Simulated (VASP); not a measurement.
# Lattice of KNi2S2 across functionals and dispersion corrections

Aim: relax KNi2S2 at several levels and hold each cell against experiment. The levels: LDA, PBEsol, r2SCAN, r2SCAN + rVV10, BLYP + D3(BJ), PBEsol + D3(BJ) and optB86b-vdW. The start is a cell from a database of measured crystal structures.

Method: LDA, DFT+U (Ni d 4 eV), spin-polarised from a ferromagnetic start; plane waves and PAW (K_sv, Ni, S), in the first sound run; inputs show where later runs differ, in VASP 6.6.1.

## 1. The structure

Symmetry: I4/mmm, No. 139, tetragonal system. Conventional cell: a = 3.791 Å, b = 3.791 Å, c = 12.829 Å, α = 90.00°, β = 90.00°, γ = 90.00°. Nearest to K lie 8 S at 3.23 Å. Nearest to Ni lie 4 S at 2.36 Å. Nearest to S lie 4 Ni at 2.36 Å and 4 K at 3.23 Å. Farther neighbours and most contacts between anions are not listed.

## 2. Magnetic order: ferromagnetic

The properties of a magnet depend on its order, so a few collinear patterns are compared first on the cell as listed, beginning with all moments parallel. LDA, the lowest rung, knows the local density alone. A Hubbard U penalises fractional filling of the localised shell, which semilocal functionals favour.

File INCAR:

```
SYSTEM = KNi2S2
PREC = Accurate
ENCUT = 400
EDIFF = 1E-06
NELM = 100
ISMEAR = -1
SIGMA = 0.05
LREAL = .FALSE.
ALGO = Normal
GGA = CA
NBANDS = 31
ISPIN = 2
MAGMOM = 0 1 1 0 0
LDAU = .TRUE.
LDAUTYPE = 2
LDAUL = -1 2 -1
LDAUU = 0 4 0
LDAUJ = 0 0 0
LDAUPRINT = 1
LASPH = .TRUE.
LMAXMIX = 4
LORBIT = 11
LWAVE = .FALSE.
LCHARG = .FALSE.
KPAR = 8
ISIF = 2
```

File POSCAR:

```
KNi2S2
1.0
   -1.8955000000      1.8955000000      6.4145000000
    1.8955000000     -1.8955000000      6.4145000000
    1.8955000000      1.8955000000     -6.4145000000
K Ni S
1 2 2
Direct
    0.0000000000      0.0000000000      0.0000000000
    0.7500000000      0.2500000000      0.5000000000
    0.2500000000      0.7500000000      0.5000000000
    0.3600000000      0.3600000000      0.0000000000
    0.6400000000      0.6400000000      0.0000000000
```

File KPOINTS:

```
Automatic mesh
0
Gamma
8 8 8
0 0 0
```

Potentials, in the order of the species: K_sv, Ni and S (PBE family, release 64).

Started as:

```
$ mpirun -np 8 vasp_std
```

The program printed:

```text
[banner, memory and clock lines left out]
running    8 mpi-ranks, on    1 nodes
 distrk:  each k-point on    1 cores,    8 groups
 distr:  one band on    1 cores,    1 groups

 POSCAR found type information on POSCAR K NiS
 POSCAR found :  3 types and       5 ions
|                                                                             |
|           W    W    AA    RRRRR   N    N  II  N    N   GGGG   !!!           |
|           W    W   A  A   R    R  NN   N  II  NN   N  G    G  !!!           |
|           W    W  A    A  R    R  N N  N  II  N N  N  G       !!!           |
|           W WW W  AAAAAA  RRRRR   N  N N  II  N  N N  G  GGG   !            |
|           WW  WW  A    A  R   R   N   NN  II  N   NN  G    G                |
|           W    W  A    A  R    R  N    N  II  N    N   GGGG   !!!           |
|                                                                             |
|     For optimal performance we recommend to set                             |
|       NCORE = 2 up to number-of-cores-per-socket                            |
|     NCORE specifies how many cores store one orbital (NPAR=cpu/NCORE).      |
|     This setting can greatly improve the performance of VASP for DFT.       |
|     The default, NCORE=1 might be grossly inefficient on modern             |
|     multi-core architectures or massively parallel machines. Do your        |
|     Unfortunately you need to use the default for GW and RPA                |
|     calculations (for HF NCORE is supported but not extensively tested      |
|     yet).                                                                   |
|                                                                             |

|                                                                             |
|               ----> ADVICE to this user running VASP <----                  |
|                                                                             |
|     You enforced a specific xc type in the INCAR file but a different       |
|     [... a line on the potential file left out ...]
|     I HOPE YOU KNOW WHAT YOU ARE DOING!                                     |
|                                                                             |

 LDA part: xc-table for (Slater(with rela. corr.)+CA(PZ))
 , standard interpolation
 POSCAR, INCAR and KPOINTS ok, starting setup
 FFT: planning ... GRIDC
 FFT: planning ... GRID_SOFT
 FFT: planning ... GRID
 WAVECAR not read
 entering main loop
       N       E                     dE             d eps       ncg     rms          rms(c)
DAV:   1     0.279618469084E+03    0.27962E+03   -0.15440E+04  7316   0.115E+03
DAV:   2     0.289027262452E+01   -0.27673E+03   -0.26338E+03  7631   0.298E+02
DAV:   3    -0.226708676388E+02   -0.25561E+02   -0.24928E+02  8945   0.102E+02
DAV:   4    -0.235491405893E+02   -0.87827E+00   -0.87465E+00 11416   0.178E+01
DAV:   5    -0.235742787993E+02   -0.25138E-01   -0.25130E-01 10502   0.238E+00    0.163E+01
DAV:   6    -0.242492330533E+02   -0.67495E+00   -0.21839E+01  8596   0.731E+01    0.209E+01
DAV:   7    -0.218756660036E+02    0.23736E+01   -0.87538E+00  9342   0.508E+01    0.572E+00
DAV:   8    -0.220310682201E+02   -0.15540E+00   -0.11564E+00 10676   0.782E+00    0.352E+00
DAV:   9    -0.220112595828E+02    0.19809E-01   -0.15276E-01 11047   0.583E+00    0.126E+00
DAV:  10    -0.220260513208E+02   -0.14792E-01   -0.56772E-02 11171   0.208E+00    0.768E-01
DAV:  11    -0.220379844949E+02   -0.11933E-01   -0.34832E-02  9995   0.164E+00    0.382E-01
DAV:  12    -0.220426410559E+02   -0.46566E-02   -0.11395E-02 10540   0.710E-01    0.203E-01
DAV:  13    -0.220439536094E+02   -0.13126E-02   -0.28864E-03 10394   0.320E-01    0.109E-01
DAV:  14    -0.220444398455E+02   -0.48624E-03   -0.17712E-03 10602   0.271E-01    0.524E-02
DAV:  15    -0.220445103884E+02   -0.70543E-04   -0.37105E-04 10926   0.119E-01    0.202E-02
DAV:  16    -0.220445154327E+02   -0.50443E-05   -0.26596E-05  9409   0.303E-02    0.130E-02
DAV:  17    -0.220445156886E+02   -0.25589E-06   -0.10984E-06  6165   0.101E-02
   1 F= -.22044516E+02 E0= -.22033335E+02  d E =-.223622E-01  mag=     2.4833
```

Wall time 75 s (8 MPI ranks of Intel Xeon Platinum 8488C (Sapphire Rapids), shared host); peak memory 3.2 GiB.

The logs omit lines about the potential files and the build; timing stands in the text.

From OUTCAR (step 2):

```text
ion  position               nearest neighbor table
   1  0.000  0.000  0.000-   5 3.23   5 3.23   5 3.23   4 3.23   5 3.23   4 3.23   4 3.23   4 3.23

  LATTYP: Found a body centered tetragonal cell.
 ALAT       =     3.7910000000
 C/A-ratio  =     3.3840675284

 Subroutine GETGRP returns: Found 16 space group operations
 (whereof 16 operations were pure point group operations)

The static configuration has the point symmetry D_4h.

 Found     59 irreducible k-points:

   k-points           NKPTS =     59   k-points in BZ     NKDIM =     59   number of bands    NBANDS=     31

   dimension x,y,z NGX =    48 NGY =   48 NGZ =   48
   dimension x,y,z NGXF=    96 NGYF=   96 NGZF=   96

   ENCUT  =  400.0 eV  29.40 Ry    5.42 a.u.  11.34 11.34 11.34*2*pi/ulx,y,z

   NELECT =      41.0000    total number of electrons

 k-points in reciprocal lattice and weights: Automatic mesh
   0.00000000  0.00000000  0.00000000       0.002
   0.12500000  0.00000000  0.00000000       0.016
   0.25000000  0.00000000  0.00000000       0.016
   0.37500000 -0.00000000  0.00000000       0.016
   0.50000000  0.00000000  0.00000000       0.008
   0.12500000  0.12500000  0.00000000       0.016
   0.25000000  0.12500000  0.00000000       0.031
   0.37500000  0.12500000  0.00000000       0.031
   0.50000000  0.12500000  0.00000000       0.031
[...]
-0.37500000 -0.37500000  0.37500000       0.004
   0.50000000  0.50000000  0.50000000       0.002

atom =   2  type =  2  l = 2

 onsite density matrix

spin component  1

  0.9579 -0.0000  0.0000 -0.0000  0.0000
 -0.0000  0.9380 -0.0000  0.0000  0.0000
  0.0000 -0.0000  0.9508  0.0000 -0.0000
 -0.0000  0.0000  0.0000  0.9380 -0.0000
  0.0000  0.0000 -0.0000 -0.0000  0.9585

spin component  2

  0.4249  0.0000  0.0000  0.0000 -0.0000
  0.0000  0.8090  0.0000 -0.0000 -0.0000
  0.0000  0.0000  0.8414 -0.0000  0.0000
  0.0000 -0.0000 -0.0000  0.8090  0.0000
 -0.0000 -0.0000  0.0000  0.0000  0.8942

 occupancies and eigenvectors

  o =  0.4249  v =  0.0000  0.0000  0.0000  0.0000  0.0000  1.0000  0.0000  0.0000  0.0000  0.0000      0.0000  0.0000  0.0000  0.0000  0.0000  0.0000  0.0000  0.0000  0.0000  0.0000
  o =  0.8090  v =  0.0000  0.0000  0.0000  0.0000  0.0000  0.0000  0.9816  0.0000 -0.1907 -0.0000      0.0000  0.0000  0.0000  0.0000  0.0000  0.0000  0.0000  0.0000  0.0000  0.0000
  o =  0.8090  v =  0.0000  0.0000  0.0000  0.0000  0.0000  0.0000 -0.1907  0.0000 -0.9816  0.0000      0.0000  0.0000  0.0000  0.0000  0.0000  0.0000  0.0000  0.0000  0.0000  0.0000
  o =  0.8414  v =  0.0000  0.0000  0.0000  0.0000  0.0000  0.0000  0.0000 -1.0000 -0.0000 -0.0000      0.0000  0.0000  0.0000  0.0000  0.0000  0.0000  0.0000  0.0000  0.0000  0.0000
  o =  0.8942  v =  0.0000  0.0000  0.0000  0.0000  0.0000  0.0000 -0.0000  0.0000 -0.0000 -1.0000      0.0000  0.0000  0.0000  0.0000  0.0000  0.0000  0.0000  0.0000  0.0000  0.0000
  o =  0.9380  v =  0.0000 -0.2382  0.0000  0.9712  0.0000  0.0000  0.0000  0.0000  0.0000  0.0000      0.0000  0.0000  0.0000  0.0000  0.0000  0.0000  0.0000  0.0000  0.0000  0.0000
  o =  0.9380  v =  0.0000 -0.9712 -0.0000 -0.2382 -0.0000  0.0000  0.0000  0.0000  0.0000  0.0000      0.0000  0.0000  0.0000  0.0000  0.0000  0.0000  0.0000  0.0000  0.0000  0.0000
  o =  0.9508  v =  0.0000 -0.0000  1.0000 -0.0000  0.0000  0.0000  0.0000  0.0000  0.0000  0.0000      0.0000  0.0000  0.0000  0.0000  0.0000  0.0000  0.0000  0.0000  0.0000  0.0000
  o =  0.9579  v =  1.0000  0.0000  0.0000  0.0000  0.0000  0.0000  0.0000  0.0000  0.0000  0.0000      0.0000  0.0000  0.0000  0.0000  0.0000  0.0000  0.0000  0.0000  0.0000  0.0000
  o =  0.9585  v =  0.0000  0.0000  0.0000  0.0000 -1.0000  0.0000  0.0000  0.0000  0.0000  0.0000      0.0000  0.0000  0.0000  0.0000  0.0000  0.0000  0.0000  0.0000  0.0000  0.0000

atom =   3  type =  2  l = 2

 onsite density matrix

spin component  1

  0.9579 -0.0000  0.0000 -0.0000  0.0000
 -0.0000  0.9380  0.0000  0.0000  0.0000
  0.0000  0.0000  0.9508  0.0000  0.0000
 -0.0000  0.0000  0.0000  0.9380 -0.0000
  0.0000  0.0000  0.0000 -0.0000  0.9585

spin component  2

  0.4249  0.0000  0.0000  0.0000 -0.0000
  0.0000  0.8090 -0.0000 -0.0000 -0.0000
  0.0000 -0.0000  0.8414 -0.0000 -0.0000
  0.0000 -0.0000 -0.0000  0.8090  0.0000
 -0.0000 -0.0000 -0.0000  0.0000  0.8942

 occupancies and eigenvectors

  o =  0.4249  v =  0.0000  0.0000  0.0000  0.0000  0.0000  1.0000  0.0000  0.0000  0.0000  0.0000      0.0000  0.0000  0.0000  0.0000  0.0000  0.0000  0.0000  0.0000  0.0000  0.0000
  o =  0.8090  v =  0.0000  0.0000  0.0000  0.0000  0.0000  0.0000  0.3345  0.0000 -0.9424 -0.0000      0.0000  0.0000  0.0000  0.0000  0.0000  0.0000  0.0000  0.0000  0.0000  0.0000
  o =  0.8090  v =  0.0000  0.0000  0.0000  0.0000  0.0000  0.0000 -0.9424 -0.0000 -0.3345  0.0000      0.0000  0.0000  0.0000  0.0000  0.0000  0.0000  0.0000  0.0000  0.0000  0.0000
  o =  0.8414  v =  0.0000  0.0000  0.0000  0.0000  0.0000  0.0000 -0.0000  1.0000 -0.0000 -0.0000      0.0000  0.0000  0.0000  0.0000  0.0000  0.0000  0.0000  0.0000  0.0000  0.0000
  o =  0.8942  v =  0.0000  0.0000  0.0000  0.0000  0.0000  0.0000 -0.0000 -0.0000 -0.0000 -1.0000      0.0000  0.0000  0.0000  0.0000  0.0000  0.0000  0.0000  0.0000  0.0000  0.0000
  o =  0.9380  v =  0.0000 -0.1061 -0.0000 -0.9944  0.0000  0.0000  0.0000  0.0000  0.0000  0.0000      0.0000  0.0000  0.0000  0.0000  0.0000  0.0000  0.0000  0.0000  0.0000  0.0000
  o =  0.9380  v =  0.0000 -0.9944  0.0000  0.1061 -0.0000  0.0000  0.0000  0.0000  0.0000  0.0000      0.0000  0.0000  0.0000  0.0000  0.0000  0.0000  0.0000  0.0000  0.0000  0.0000
  o =  0.9508  v =  0.0000  0.0000  1.0000 -0.0000 -0.0000  0.0000  0.0000  0.0000  0.0000  0.0000      0.0000  0.0000  0.0000  0.0000  0.0000  0.0000  0.0000  0.0000  0.0000  0.0000
  o =  0.9579  v =  1.0000  0.0000  0.0000  0.0000  0.0000  0.0000  0.0000  0.0000  0.0000  0.0000      0.0000  0.0000  0.0000  0.0000  0.0000  0.0000  0.0000  0.0000  0.0000  0.0000
  o =  0.9585  v =  0.0000  0.0000 -0.0000 -0.0000 -1.0000  0.0000  0.0000  0.0000  0.0000  0.0000      0.0000  0.0000  0.0000  0.0000  0.0000  0.0000  0.0000  0.0000  0.0000  0.0000

 average (electrostatic) potential at core
       1 -32.5273       2 -85.6153       3 -85.6153       4 -87.2786       5 -87.2786

 E-fermi :   4.1155

 spin component 1
 k-point     1 :       0.0000    0.0000    0.0000
  band No.  band energies     occupation
    ...
     15       1.6351      1.00000
     16       1.7129      1.00000
     17       1.7171      1.00000
     18       2.5673      1.00000
     19       2.5673      1.00000
     20       4.1415      0.37290
     21       4.3281      0.01402
     22       4.3281      0.01402
     23       6.2482      0.00000
     24       7.8961      0.00000
    ...

 k-point     2 :       0.1250    0.0000    0.0000
  band No.  band energies     occupation
    ...
     17       1.6618      1.00000
     18       2.2698      1.00000
     19       2.7282      1.00000
     20       3.8607      0.99392
     21       4.0912      0.61899
     22       4.2836      0.03350
     23       6.7654      0.00000
     24       8.2811      0.00000
     25       8.5064      0.00000
     26       9.5278      0.00000
    ...

 k-point     3 :       0.2500    0.0000    0.0000
  band No.  band energies     occupation
    ...
     17       1.5995      1.00000
     18       1.8466      1.00000
     19       3.0793      1.00000
     20       3.3334      1.00000
     21       3.9047      0.98545
     22       4.1683      0.25786
     23       7.5399      0.00000
     24       8.6025      0.00000
     25       8.8695      0.00000
     26       9.7499      0.00000
    ...

 k-point     4 :       0.3750   -0.0000    0.0000
  band No.  band energies     occupation
    ...
     18       1.5933      1.00000
     19       3.1950      1.00000
     20       3.4528      1.00000
     21       3.6658      0.99988
     22       4.0161      0.87941
     23       7.8706      0.00000
     24       8.3776      0.00000
     25       8.8524      0.00000
     26      10.4949      0.00000
     27      10.5457      0.00000
    ...

 k-point     5 :       0.5000    0.0000    0.0000
  band No.  band energies     occupation
    ...
     18       1.4865      1.00000
     19       3.2747      1.00000
     20       3.4927      1.00000
     21       3.6754      0.99985
     22       3.8873      0.98968
     23       7.6229      0.00000
     24       8.5003      0.00000
     25       9.0132      0.00000
     26      10.2477      0.00000
     27      10.2790      0.00000
    ...

 k-point     6 :       0.1250    0.1250    0.0000
  band No.  band energies     occupation
    ...
     18       2.2270      1.00000
     19       2.5744      1.00000
     20       3.7586      0.99921
     21       3.9020      0.98621
     22       4.0692      0.71597
     23       7.2881      0.00000
     24       8.6096      0.00000
     25       8.8033      0.00000
     26       9.7629      0.00000
     27       9.9335      0.00000
    ...

  Total       -6.2466468     -6.2466468     -6.2620311      0.0000000      0.0000000      0.0000000
  in kB     -108.5643289   -108.5643289   -108.8317028      0.0000000      0.0000000      0.0000000
  external PRESSURE =    -108.6534535 kB  Pullay stress =       0.0000000 kB

  energy-cutoff  :      400.00
  volume of cell :       92.19
      direct lattice vectors                 reciprocal lattice vectors
    -1.895500000  1.895500000  6.414500000     0.000000000  0.263782643  0.077948398
     1.895500000 -1.895500000  6.414500000     0.263782643  0.000000000  0.077948398
     1.895500000  1.895500000 -6.414500000     0.263782643  0.263782643  0.000000000

 POSITION                                       TOTAL-FORCE (eV/Angst)
 -----------------------------------------------------------------------------------
      0.00000      0.00000      0.00000        -0.000000     -0.000000     -0.000000
      0.00000      1.89550      3.20725        -0.000000     -0.000000     -0.000000
      1.89550      0.00000      3.20725        -0.000000     -0.000000     -0.000000
      0.00000      0.00000      4.61844         0.000000      0.000000     -1.938131
      0.00000      0.00000      8.21056        -0.000000     -0.000000      1.938131
 -----------------------------------------------------------------------------------
    total drift:                                0.000000     -0.000000      0.000000

  FREE ENERGIE OF THE ION-ELECTRON SYSTEM (eV)
  ---------------------------------------------------
  free  energy   TOTEN  =       -22.0445156886 eV

  energy  without entropy=      -22.0221534476  energy(sigma->0) =      -22.03333457

 total charge
# of ion       s       p       d       tot
------------------------------------------
    1        1.956   5.513   0.040   7.509
    2        0.376   0.425   8.492   9.293
    3        0.376   0.425   8.492   9.293
    4        1.320   2.294   0.000   3.614
    5        1.320   2.294   0.000   3.614
--------------------------------------------------
tot          5.348  10.951  17.025  33.325

 magnetization (x)
# of ion       s       p       d       tot
------------------------------------------
    1        0.001   0.003   0.003   0.007
    2       -0.001   0.002   0.966   0.968
    3       -0.001   0.002   0.966   0.968
    4        0.007   0.185   0.000   0.191
    5        0.007   0.185   0.000   0.191
--------------------------------------------------
tot          0.014   0.377   1.934   2.325

[... 6 further parts left out ...]
```

The PAW data sets were made with PBE, though LDA sets exist; this is a small mismatch. At this level the cell is under a tension of 10.9 GPa, so at these settings it is away from equilibrium.

Numbers from this step:

| Quantity | Value |
| --- | --- |
| SCF cycles | 17 |
| electrons | 41 |
| bands | 31 |
| irreducible k-points | 59 |
| symmetry operations | 16 |
| free energy (TOTEN) | -22.04 eV |
| energy at zero smearing | -22.03 eV |
| Fermi energy | 4.115 eV |
| pressure | -10.87 GPa |
| moment of the cell, from the last line of the log | 2.483 μB |
| metallic | yes |

Spin moment in the PAW sphere by atom:

| atom | spin moment in the PAW sphere (μB) |
| --- | --- |
| K1 | 0.007 |
| Ni2 | 0.968 |
| Ni3 | 0.968 |
| S4 | 0.191 |
| S5 | 0.191 |

Force by atom:

```csv
atom,x (eV/Å),y (eV/Å),z (eV/Å),size
K1,0.00,0.00,0.00,0.00
Ni2,0.00,0.00,0.00,0.00
Ni3,0.00,0.00,0.00,0.00
S4,0.00,0.00,-1.94,1.94
S5,0.00,0.00,1.94,1.94
```

The run ends ferromagnetic with a largest moment of 0.97 μB, and the mesh shows no gap.

(Continued in part 2 of 7.)

[Lines on the potential files, build, host, timing and source positions are cut from VASP's logs without a mark.]

[Logs are printed without paths, hosts, clocks, repeated set-up lines and the standing remarks that a program may print on its own settings, such as how far it seeks lower states.]

[Hosts, paths, dates, database ids (printed as entryN), source tags and the programs' standing remarks are cut or masked in the printed files.]

[A measured line is paired with the nearest computed mode of its activity, which favours agreement.]

[In band tables of VASP the shares of atoms and orbitals are scaled to a sum of 1 inside the atoms' spheres.]
